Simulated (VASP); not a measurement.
# Mg on the Ga site in GaN, part 2 of 2

Wanted: what Mg on the Ga site costs in GaN and how the lattice relaxes round it. The start is a cell from a database of measured crystal structures.

VASP 6.6.1, plane waves and PAW; the level of theory is named at each step.

So far. Step 7 (Relaxing the atoms): The run ended after 5 ionic steps, 0.020 eV below its first step, once the forces on the free atoms met EDIFFG = -0.03. Step 7 (Relaxing the atoms): Energy at zero smearing: -17.01643 eV.

The database entry behind the starting cell differs from later determinations by our own check (about 0.3 % short, ideal inner coordinate), so it need not match the best structure at ambient conditions.

**8. Relaxing the defect, spin collinear, charge 0**

This step: PBEsol, spin-polarised, with small moments to start from; plane waves and PAW (Mg, Ga, N) (VASP 6.6.1).

System of this step: MgGa149N150. The cell holds 300 atoms: 1 Mg, 149 Ga and 150 N. Cell: a = 16.087 Å, b = 16.087 Å, c = 15.705 Å, α = 90.0°, β = 90.0°, γ = 120.0°. It derives from GaN. Nearest the centre at fractional (0.133, 0.067, 0.166): Mg1 at 0.02 Å, N226 at 1.94 Å, N238 at 1.94 Å, N241 at 1.98 Å, N151 at 2.00 Å, Ga76 at 3.19 Å, Ga78 at 3.20 Å, Ga19 at 3.21 Å.

Atoms within 3.3 Å of the defect's centre start slightly displaced, with symmetry off, so that a distortion can develop. The atoms relax at the host's fixed cell.

Contents of INCAR:

```
SYSTEM = MgGa149N150
PREC = Normal
ENCUT = 400
EDIFF = 1E-05
NELM = 120
ISMEAR = 0
SIGMA = 0.05
LREAL = Auto
ALGO = Fast
GGA = PS
NBANDS = 809
ISPIN = 2
MAGMOM = 0.6 0 0 0 0 0 0 0 0 0 0 0 0 0 0 0 0 0 0 0 0 0 0 0 0 0 0 0 0 0 0 0 0 0 0 0 0 0 0 0 0 0 0 0 0 0 0 0 0 0 0 0 0 0 0 0 0 0 0 0 0 0 0 0 0 0 0 0 0 0 0 0 0 0 0 0 0 0 0 0 0 0 0 0 0 0 0 0 0 0 0 0 0 0 0 0 0 0 0 0 0 0 0 0 0 0 0 0 0 0 0 0 0 0 0 0 0 0 0 0 0 0 0 0 0 0 0 0 0 0 0 0 0 0 0 0 0 0 0 0 0 0 0 0 0 0 0 0 0 0 0 0 0 0 0 0 0 0 0 0 0 0 0 0 0 0 0 0 0 0 0 0 0 0 0 0 0 0 0 0 0 0 0 0 0 0 0 0 0 0 0 0 0 0 0 0 0 0 0 0 0 0 0 0 0 0 0 0 0 0 0 0 0 0 0 0 0 0 0 0 0 0 0 0 0 0.6 0 0 0 0 0 0 0 0 0 0 0 0.6 0 0 0.6 0 0 0 0 0 0 0 0 0 0 0 0 0 0 0 0 0 0 0 0 0 0 0 0 0 0 0 0 0 0 0 0 0 0 0 0 0 0 0 0 0 0 0 0 0 0 0 0 0 0 0 0 0 0 0 0 0 0 0
LORBIT = 11
LWAVE = True
LCHARG = .TRUE.
IBRION = 2
NSW = 50
ISIF = 2
EDIFFG = -0.03
POTIM = 0.4
MAXMIX = 40
ISYM = 0
```

Contents of POSCAR:

```
MgGa149N150
1.0
   16.0871837305      0.0000000000      0.0000000000
   -8.0435918650     13.9319097855      0.0000000000
    0.0000000000      0.0000000000     15.7045823292
Mg Ga N
1 149 150
Direct
    0.1334255700      0.0663822000      0.1676114600
    0.1333333300      0.0666666700      0.4997214100
[... 1 atom line left out ...]
    0.1303024700      0.2653245500      0.1664670200
[... 8 atom lines left out ...]
    0.1319745000      0.8663875700      0.1678856800
[... 2 atom lines left out ...]
    0.3343177200      0.0698062700      0.1701327000
[... 2 atom lines left out ...]
    0.3313561600      0.2675174900      0.1672092300
[... 41 atom lines left out ...]
    0.9318291200      0.0644210400      0.1675593100
[... 11 atom lines left out ...]
    0.9327156600      0.8654582200      0.1647306900
[... 2 atom lines left out ...]
    0.0702829300      0.1354918300      0.3327637300
[... 1 atom line left out ...]
    0.0652162200      0.1359268000      0.0027600800
[... 9 atom lines left out ...]
    0.0646742100      0.9310382300      0.3323935600
[... 1 atom line left out ...]
    0.0647951400      0.9302831600      0.9981408500
    0.2729268700      0.1355754700      0.3315620100
[... 1 atom line left out ...]
    0.2659300000      0.1317304800      0.9972637000
    0.2666666700      0.3333333300      0.3330547400
[... 1 atom line left out ...]
    0.2666666700      0.3333333300      0.9997214100
[... 6 atom lines left out ...]
    0.2666666700      0.9333333300      0.3330547400
[... 1 atom line left out ...]
    0.2666666700      0.9333333300      0.9997214100
[... 42 atom lines left out ...]
    0.8666666700      0.9333333300      0.3330547400
[... 1 atom line left out ...]
    0.8666666700      0.9333333300      0.9997214100
    0.1343546100      0.0675842100      0.2935579900
[... 1 atom line left out ...]
    0.1329327300      0.0691913400      0.9584504600
    0.1333333300      0.2666666700      0.2919452600
[... 1 atom line left out ...]
    0.1333333300      0.2666666700      0.9586119200
[... 6 atom lines left out ...]
    0.1333333300      0.8666666700      0.2919452600
[... 1 atom line left out ...]
    0.1333333300      0.8666666700      0.9586119200
    0.3333333300      0.0666666700      0.2919452600
[... 1 atom line left out ...]
    0.3333333300      0.0666666700      0.9586119200
    0.3333333300      0.2666666700      0.2919452600
[... 1 atom line left out ...]
    0.3333333300      0.2666666700      0.9586119200
[... 39 atom lines left out ...]
    0.9333333300      0.0666666700      0.2919452600
[... 1 atom line left out ...]
    0.9333333300      0.0666666700      0.9586119200
[... 9 atom lines left out ...]
    0.9333333300      0.8666666700      0.2919452600
[... 1 atom line left out ...]
    0.9333333300      0.8666666700      0.9586119200
    0.0695917200      0.1339647200      0.1254817400
    0.0666666700      0.1333333300      0.4586119200
[... 1 atom line left out ...]
    0.0666666700      0.3333333300      0.1252785900
[... 8 atom lines left out ...]
    0.0673212100      0.9360294800      0.1234703100
    0.0666666700      0.9333333300      0.4586119200
[... 1 atom line left out ...]
    0.2678572900      0.1340708800      0.1261839600
    0.2666666700      0.1333333300      0.4586119200
[... 1 atom line left out ...]
    0.2666666700      0.3333333300      0.1252785900
[... 8 atom lines left out ...]
    0.2666666700      0.9333333300      0.1252785900
[... 32 atom lines left out ...]
    0.8666666700      0.1333333300      0.1252785900
[... 8 atom lines left out ...]
    0.8666666700      0.7333333300      0.1252785900
[... 2 atom lines left out ...]
    0.8666666700      0.9333333300      0.1252785900
[... 1 atom line left out ...]
    0.8666666700      0.9333333300      0.7919452600
```

Contents of KPOINTS:

```
Automatic mesh
0
Gamma
1 1 1
0 0 0
```

The projector-augmented-wave data sets are Mg, Ga and N (PBE family, release 64).

Command:

```bash
$ export OMP_NUM_THREADS=5
$ mpirun -np 1 vasp_gam
```

Run time: 38 min. Hardware: 1 × NVIDIA H100 80GB HBM3, 81559 MiB with 1 MPI rank of AMD EPYC 7R13 (Zen 3), card shared with another run, shared host; peak memory 3.4 GiB.

Relaxation path (22 of 32):

```tsv
step	energy less that of the first step (eV)	largest force (eV/Å)
1	0.0000	2.1512
2	-0.6535	0.5735
4	-0.7209	0.2301
5	-0.7215	0.2483
7	-0.7403	0.0969
8	-0.7472	0.0805
10	-0.7500	0.0638
11	-0.7500	0.0631
13	-0.7510	0.0477
14	-0.7513	0.0481
16	-0.7518	0.0444
17	-0.7519	0.0363
19	-0.7521	0.0399
20	-0.7522	0.0441
22	-0.7523	0.0382
23	-0.7524	0.0303
25	-0.7525	0.0370
26	-0.7526	0.0378
28	-0.7526	0.0377
29	-0.7526	0.0339
31	-0.7527	0.0341
32	-0.7527	0.0293
```

The atoms that moved most (Å):

```tsv
atom	dx	dy	dz	length
N226	-0.105	0.028	-0.029	0.112
N238	0.011	-0.110	0.002	0.111
Ga91	-0.094	-0.037	0.024	0.104
Ga16	0.006	-0.030	-0.065	0.072
N241	0.050	0.028	-0.041	0.070
Ga78	0.034	-0.030	-0.039	0.060
Ga93	0.008	0.030	0.047	0.056
Ga19	0.046	-0.020	-0.018	0.053
```

Numbers from this step:

* electronic cycles: 154
* electrons: 1199
* free energy (TOTEN): -1956.4619 eV
* energy at zero smearing: -1956.4367 eV
* Fermi energy: 2.690 eV
* moment of the cell, from the last line of the log: 0 μB

The spin moment in the PAW sphere vanishes on all atoms.

Valence density in the ac plane at fractional y = 0.067, through the centre, with atoms of Mg and Ga and N within 0.45 Å of it. It is the smooth field of the valence electrons, not physical close to the nuclei.

Ten even steps from '0' (0.0 e/Å³) to '9' (3.4 e/Å³), each cell a mean:
```
000013798410000138984100001489731000125996210001269952
000002465310000025652100001356420000013664100000146631
000000111000000001110000000011100000000110000000011100
000000000000000000000000000000000000000000000000000000
011100000001111000000011110000000111100000001111000000
000000000000000000000000000000000000000000000000000000
000000000000000000000000000000000000000000000000000000
000001122100000011221000000122110000001221000000112210
100013798410000148984100001489731000025996210001269952
000002465310000025652100001356420000013664100000146631
000000111000000001110000000011100000000110000000001100
000000000000000000000000000000000000000000000000000000
011100000000111000000011110000000111100000001111000000
000000000000000000000000000000000000000000000000000000
000000000000000000000000000000000000000000000000000000
000001232100000012221000000122110000001221100000112210
000013798410000137984100001489731000025996210001269952
000001465210000025652100001356420000013664100000146631
000000000000000001110000000011100000000110000000001100
000000000000000000000000000000000000000000000000000000
011000000000011000000011110000000111100000001110000000
000000000000000000000000000000000000000000000000000000
000000000000000000000000000000000000000000000000000000
000001121100000011211000000112110000001121000000012110
```
Columns run along a (16.1 Å), rows up along c (15.7 Å). Atoms in or near the plane, at fractional coordinates: Mg at (0.13, 0.17), Ga at (0.13, 0.50), Ga at (0.13, 0.83), Ga at (0.33, 0.17), Ga at (0.33, 0.50), Ga at (0.33, 0.83), Ga at (0.53, 0.17), Ga at (0.53, 0.50), Ga at (0.53, 0.83), Ga at (0.73, 0.17), Ga at (0.73, 0.50), Ga at (0.73, 0.83), Ga at (0.93, 0.17), Ga at (0.93, 0.50) and more.

The run ended after 32 ionic steps, 0.753 eV below its first step, once the forces on the free atoms met EDIFFG = -0.03.

The 4 first neighbours (N) lie 1.97 Å from the site in the perfect crystal and 2.04 Å on average after the relaxation (+3.8 %).

Levels at the Fermi energy are partly filled: the carrier is shared among close levels or spread over a band.

**9. The defect cell, charge -1**

This step: PBEsol; plane waves and PAW (Mg, Ga, N) (VASP 6.6.1).

This cell carries charge -1, set by NELECT and balanced by a uniform background.

Contents of INCAR:

```
SYSTEM = MgGa149N150
PREC = Normal
ENCUT = 400
EDIFF = 1E-05
NELM = 120
ISMEAR = 0
SIGMA = 0.05
LREAL = Auto
ALGO = Fast
GGA = PS
NELECT = 1200
NBANDS = 810
LORBIT = 11
LWAVE = True
LCHARG = .FALSE.
IBRION = 2
NSW = 50
ISIF = 2
EDIFFG = -0.03
POTIM = 0.4
MAXMIX = 40
ISYM = 0
```

Changes to POSCAR since step 8:

```diff
@@ -8,27 +8,27 @@
 Direct
-    0.1334255700      0.0663822000      0.1676114600
+    0.1348624000      0.0684358800      0.1670193000
     0.1333333300      0.0666666700      0.4997214100
 [... 1 atom line left out ...]
-    0.1303024700      0.2653245500      0.1664670200
+    0.1339124400      0.2667278700      0.1674324500
 [... 8 atom lines left out ...]
-    0.1319745000      0.8663875700      0.1678856800
+    0.1306003700      0.8631178200      0.1667079800
 [... 2 atom lines left out ...]
-    0.3343177200      0.0698062700      0.1701327000
+    0.3335497100      0.0667433000      0.1654209200
 [... 2 atom lines left out ...]
-    0.3313561600      0.2675174900      0.1672092300
+    0.3338188700      0.2643587500      0.1681349600
 [... 41 atom lines left out ...]
-    0.9318291200      0.0644210400      0.1675593100
+    0.9344262700      0.0670137000      0.1646072800
 [... 11 atom lines left out ...]
-    0.9327156600      0.8654582200      0.1647306900
+    0.9322938000      0.8662211600      0.1657505700
 [... 2 atom lines left out ...]
-    0.0702829300      0.1354918300      0.3327637300
+    0.0643233700      0.1306104600      0.3340457600
 [... 1 atom line left out ...]
-    0.0652162200      0.1359268000      0.0027600800
+    0.0669866100      0.1324717500      0.9958640700
 [... 9 atom lines left out ...]
-    0.0646742100      0.9310382300      0.3323935600
+    0.0659271800      0.9295427600      0.3310855100
 [... 1 atom line left out ...]
-    0.0647951400      0.9302831600      0.9981408500
-    0.2729268700      0.1355754700      0.3315620100
+    0.0675320000      0.9352686200      0.9979739100
+    0.2658581800      0.1340507800      0.3283601300
 [... 1 atom line left out ...]
-    0.2659300000      0.1317304800      0.9972637000
+    0.2682296400      0.1332475600      0.9963222200
     0.2666666700      0.3333333300      0.3330547400
@@ -44,5 +44,5 @@
     0.8666666700      0.9333333300      0.9997214100
-    0.1343546100      0.0675842100      0.2935579900
+    0.1347338300      0.0660628500      0.2920179000
 [... 1 atom line left out ...]
-    0.1329327300      0.0691913400      0.9584504600
+    0.1356747700      0.0706199700      0.9587113200
     0.1333333300      0.2666666700      0.2919452600
@@ -68,3 +68,3 @@
     0.9333333300      0.8666666700      0.9586119200
-    0.0695917200      0.1339647200      0.1254817400
+    0.0666359200      0.1322019500      0.1269368400
     0.0666666700      0.1333333300      0.4586119200
@@ -73,6 +73,6 @@
 [... 8 atom lines left out ...]
-    0.0673212100      0.9360294800      0.1234703100
+    0.0714862700      0.9366940100      0.1258018700
     0.0666666700      0.9333333300      0.4586119200
 [... 1 atom line left out ...]
-    0.2678572900      0.1340708800      0.1261839600
+    0.2703047600      0.1370647100      0.1245368000
     0.2666666700      0.1333333300      0.4586119200
```

KPOINTS is that of step 8.

Wall time 13 min (1 × NVIDIA H100 80GB HBM3, 81559 MiB with 1 MPI rank); peak memory 2.7 GiB.

Step by step:

```tsv
step	energy less that of the first step (eV)	largest force (eV/Å)
1	0.0000	2.3965
2	-0.6755	0.6825
3	-0.7449	0.6240
4	-0.8185	0.2812
5	-0.8188	0.2620
6	-0.8371	0.1393
7	-0.8397	0.1396
8	-0.8475	0.0746
9	-0.8476	0.0853
10	-0.8502	0.0577
11	-0.8502	0.0614
12	-0.8514	0.0509
13	-0.8515	0.0470
14	-0.8518	0.0522
15	-0.8519	0.0448
16	-0.8521	0.0431
17	-0.8522	0.0314
18	-0.8524	0.0416
19	-0.8524	0.0296
```

The atoms that moved most (Å):

```tsv
atom	dx	dy	dz	length
N238	-0.047	-0.116	-0.035	0.130
N226	-0.066	0.051	-0.053	0.099
Ga78	-0.018	0.019	0.070	0.074
Ga88	-0.017	0.067	0.025	0.073
Ga91	0.007	-0.019	0.069	0.071
N151	-0.025	0.007	0.059	0.065
Ga93	-0.016	0.009	0.062	0.064
N153	-0.003	-0.052	-0.002	0.052
```

Numbers from this step:

| Property | Result |
| --- | --- |
| electronic cycles | 110 |
| electrons | 1200 |
| free energy (TOTEN) | -1953.7409 eV |
| Fermi energy | 2.965 eV |

The run ended after 19 ionic steps, 0.852 eV below its first step, once the forces on the free atoms met EDIFFG = -0.03.

The 4 first neighbours (N) lie 1.97 Å from the site in the perfect crystal and 2.04 Å on average after the relaxation (+3.7 %).

**10. Formation energies**

This step: point defect, PBEsol; plane waves and PAW (VASP 6.6.1).

This step runs nothing: it gathers the runs above.

This step gave:

- formation energy of the neutral defect: 1.167 eV
- gap of the host: 1.743 eV
- dielectric constant in the correction: 10.94
- host formation enthalpy: -0.6073 eV/atom

Formation energies (Ga from its element, Mg from its element), with the Fermi level at the valence top and at the conduction bottom (gap 1.74 eV):

```tsv
charge	at valence top (eV)	at conduction bottom (eV)	correction included (eV)
0	1.17	1.17	0.00
−1	1.31	-0.44	0.09
```

```tsv
Fermi level (eV)	lowest formation energy (eV)
0.00	1.17
0.16	1.15
0.32	0.99
0.47	0.83
0.63	0.67
0.79	0.52
0.95	0.36
1.11	0.20
1.27	0.04
1.43	-0.12
1.58	-0.28
1.74	-0.44
```

E_f is E(defect cell) less E(perfect cell), corrected for the atoms exchanged with their references. For charge q, q times the Fermi level (the perfect cell's valence-band top plus E_F) and an image-charge term are added.

References, in eV an atom: Mg -1.721 (crystal P6_3/mmc), Ga -3.339 (crystal Cmce) and N -8.508 (N2 molecule). They were run at the supercell's cutoff and functional, without U, and count both elements from their own phases.

By charge state:

```tsv
charge	formation energy, Fermi level at the valence-band top (eV)	of which image charge (eV)	shift of the far core potentials (eV)	moment (μB)	largest move from the displaced start (Å)
-1	1.308	0.086	-0.051	no spin	0.13
0	1.167	0.000	-0.042	0.00	0.11
```

The image-charge term is the point-charge Madelung energy over a dielectric constant of 10.94 (electrons and ions), scaled by 1 − (1 − 1/ε)/3. The potential shift aligns the single-particle levels and is not added to the energies; levels within 0.4 eV of an edge, or in cells whose shift exceeds 0.2 eV, are left out, since at this cell size they may be band states; some may be the defect's own.

Levels between neighbouring charges run, above the valence-band top: (0/-1) at 0.14 eV. The gap of the perfect cell on its mesh is 1.74 eV; a level outside it means that one of its two charges is never the lower one for a Fermi level in the gap. Without the image-charge terms (0/-1) would lie at 0.05 eV, next to a band edge, so this level is mostly the correction.

**11. What came out**

```yaml
formation_energy_at_charge_minus_1: 1.308 eV
formation_energy_at_charge_0: 1.167 eV
gap_of_the_host: 1.74 eV
host_formation_enthalpy: -0.607 eV/atom
```

**Reading.** Mg on the Ga site costs 1.31 eV at charge -1 and 1.17 eV at charge 0 with the Fermi level at the valence-band top, with every exchanged atom at the energy of its element. At charge 0: The 4 first neighbours (N) lie 1.97 Å from the site in the perfect crystal and 2.04 Å on average after the relaxation (+3.8 %). At charge -1: The 4 first neighbours (N) lie 1.97 Å from the site in the perfect crystal and 2.04 Å on average after the relaxation (+3.7 %). With the Fermi level at the valence-band top the lowest of the charge states run is 0, and at the conduction-band bottom -1. Semilocal functionals make the gap too small, so transition levels near the band edges are uncertain. At charge 0 the unpaired carrier holds well under 1 μB and is spread over several levels, so that state is not a localised one at this level and the charge correction does not strictly apply between it and its neighbours. Where a line falls below zero the defect would form of itself and pin the Fermi level, or these elemental references lie outside the host's range of stability. The supercell of 300 atoms is small and sampled at the zone centre alone, so interactions between images remain.

Comparison with the measured values:

| quantity | measured | PBEsol |
| --- | --- | --- |
| lattice constant a (Å) | 3.189 | 3.217 (+0.9 %) |
| lattice constant c (Å) | 5.186 | 5.235 (+0.9 %) |
| band gap (direct gap) (eV) | 3.4 | 1.75 (-1.65 eV) |

Measured values from arxiv:1710.05670 (2017) and arxiv:2008.11387 (2020).

**Verdict.** The lattice constant a is off by +0.9 %: fair agreement. The lattice constant c is off by +0.9 %: fair agreement. The band gap is off by -1.65 eV: a clear miss. Local and semilocal functionals usually give gaps below the measured ones. Zero-point and thermal motion shift the measured gap. The grades are ours: good and fair within 0.7 and 1.5 % for the lattice constant a and 0.8 and 2 % for the lattice constant c. Zero-point motion and thermal expansion are not in the computed lattice constants. As a rule both would widen the computed cell, so the excess over experiment is if anything larger than shown.

[Lines on the potential files, build, host, timing and source positions are cut from VASP's logs without a mark.]

[Logs are printed without paths, hosts, clocks, repeated set-up lines and the standing remarks that a program may print on its own settings, such as how far it seeks lower states.]

[Hosts, paths, dates, database ids (printed as entryN), source tags and the programs' standing remarks are cut or masked in the printed files.]

[Runs that stopped without an error message from VASP are left out.]

[In band tables of VASP the shares of atoms and orbitals are scaled to a sum of 1 inside the atoms' spheres.]
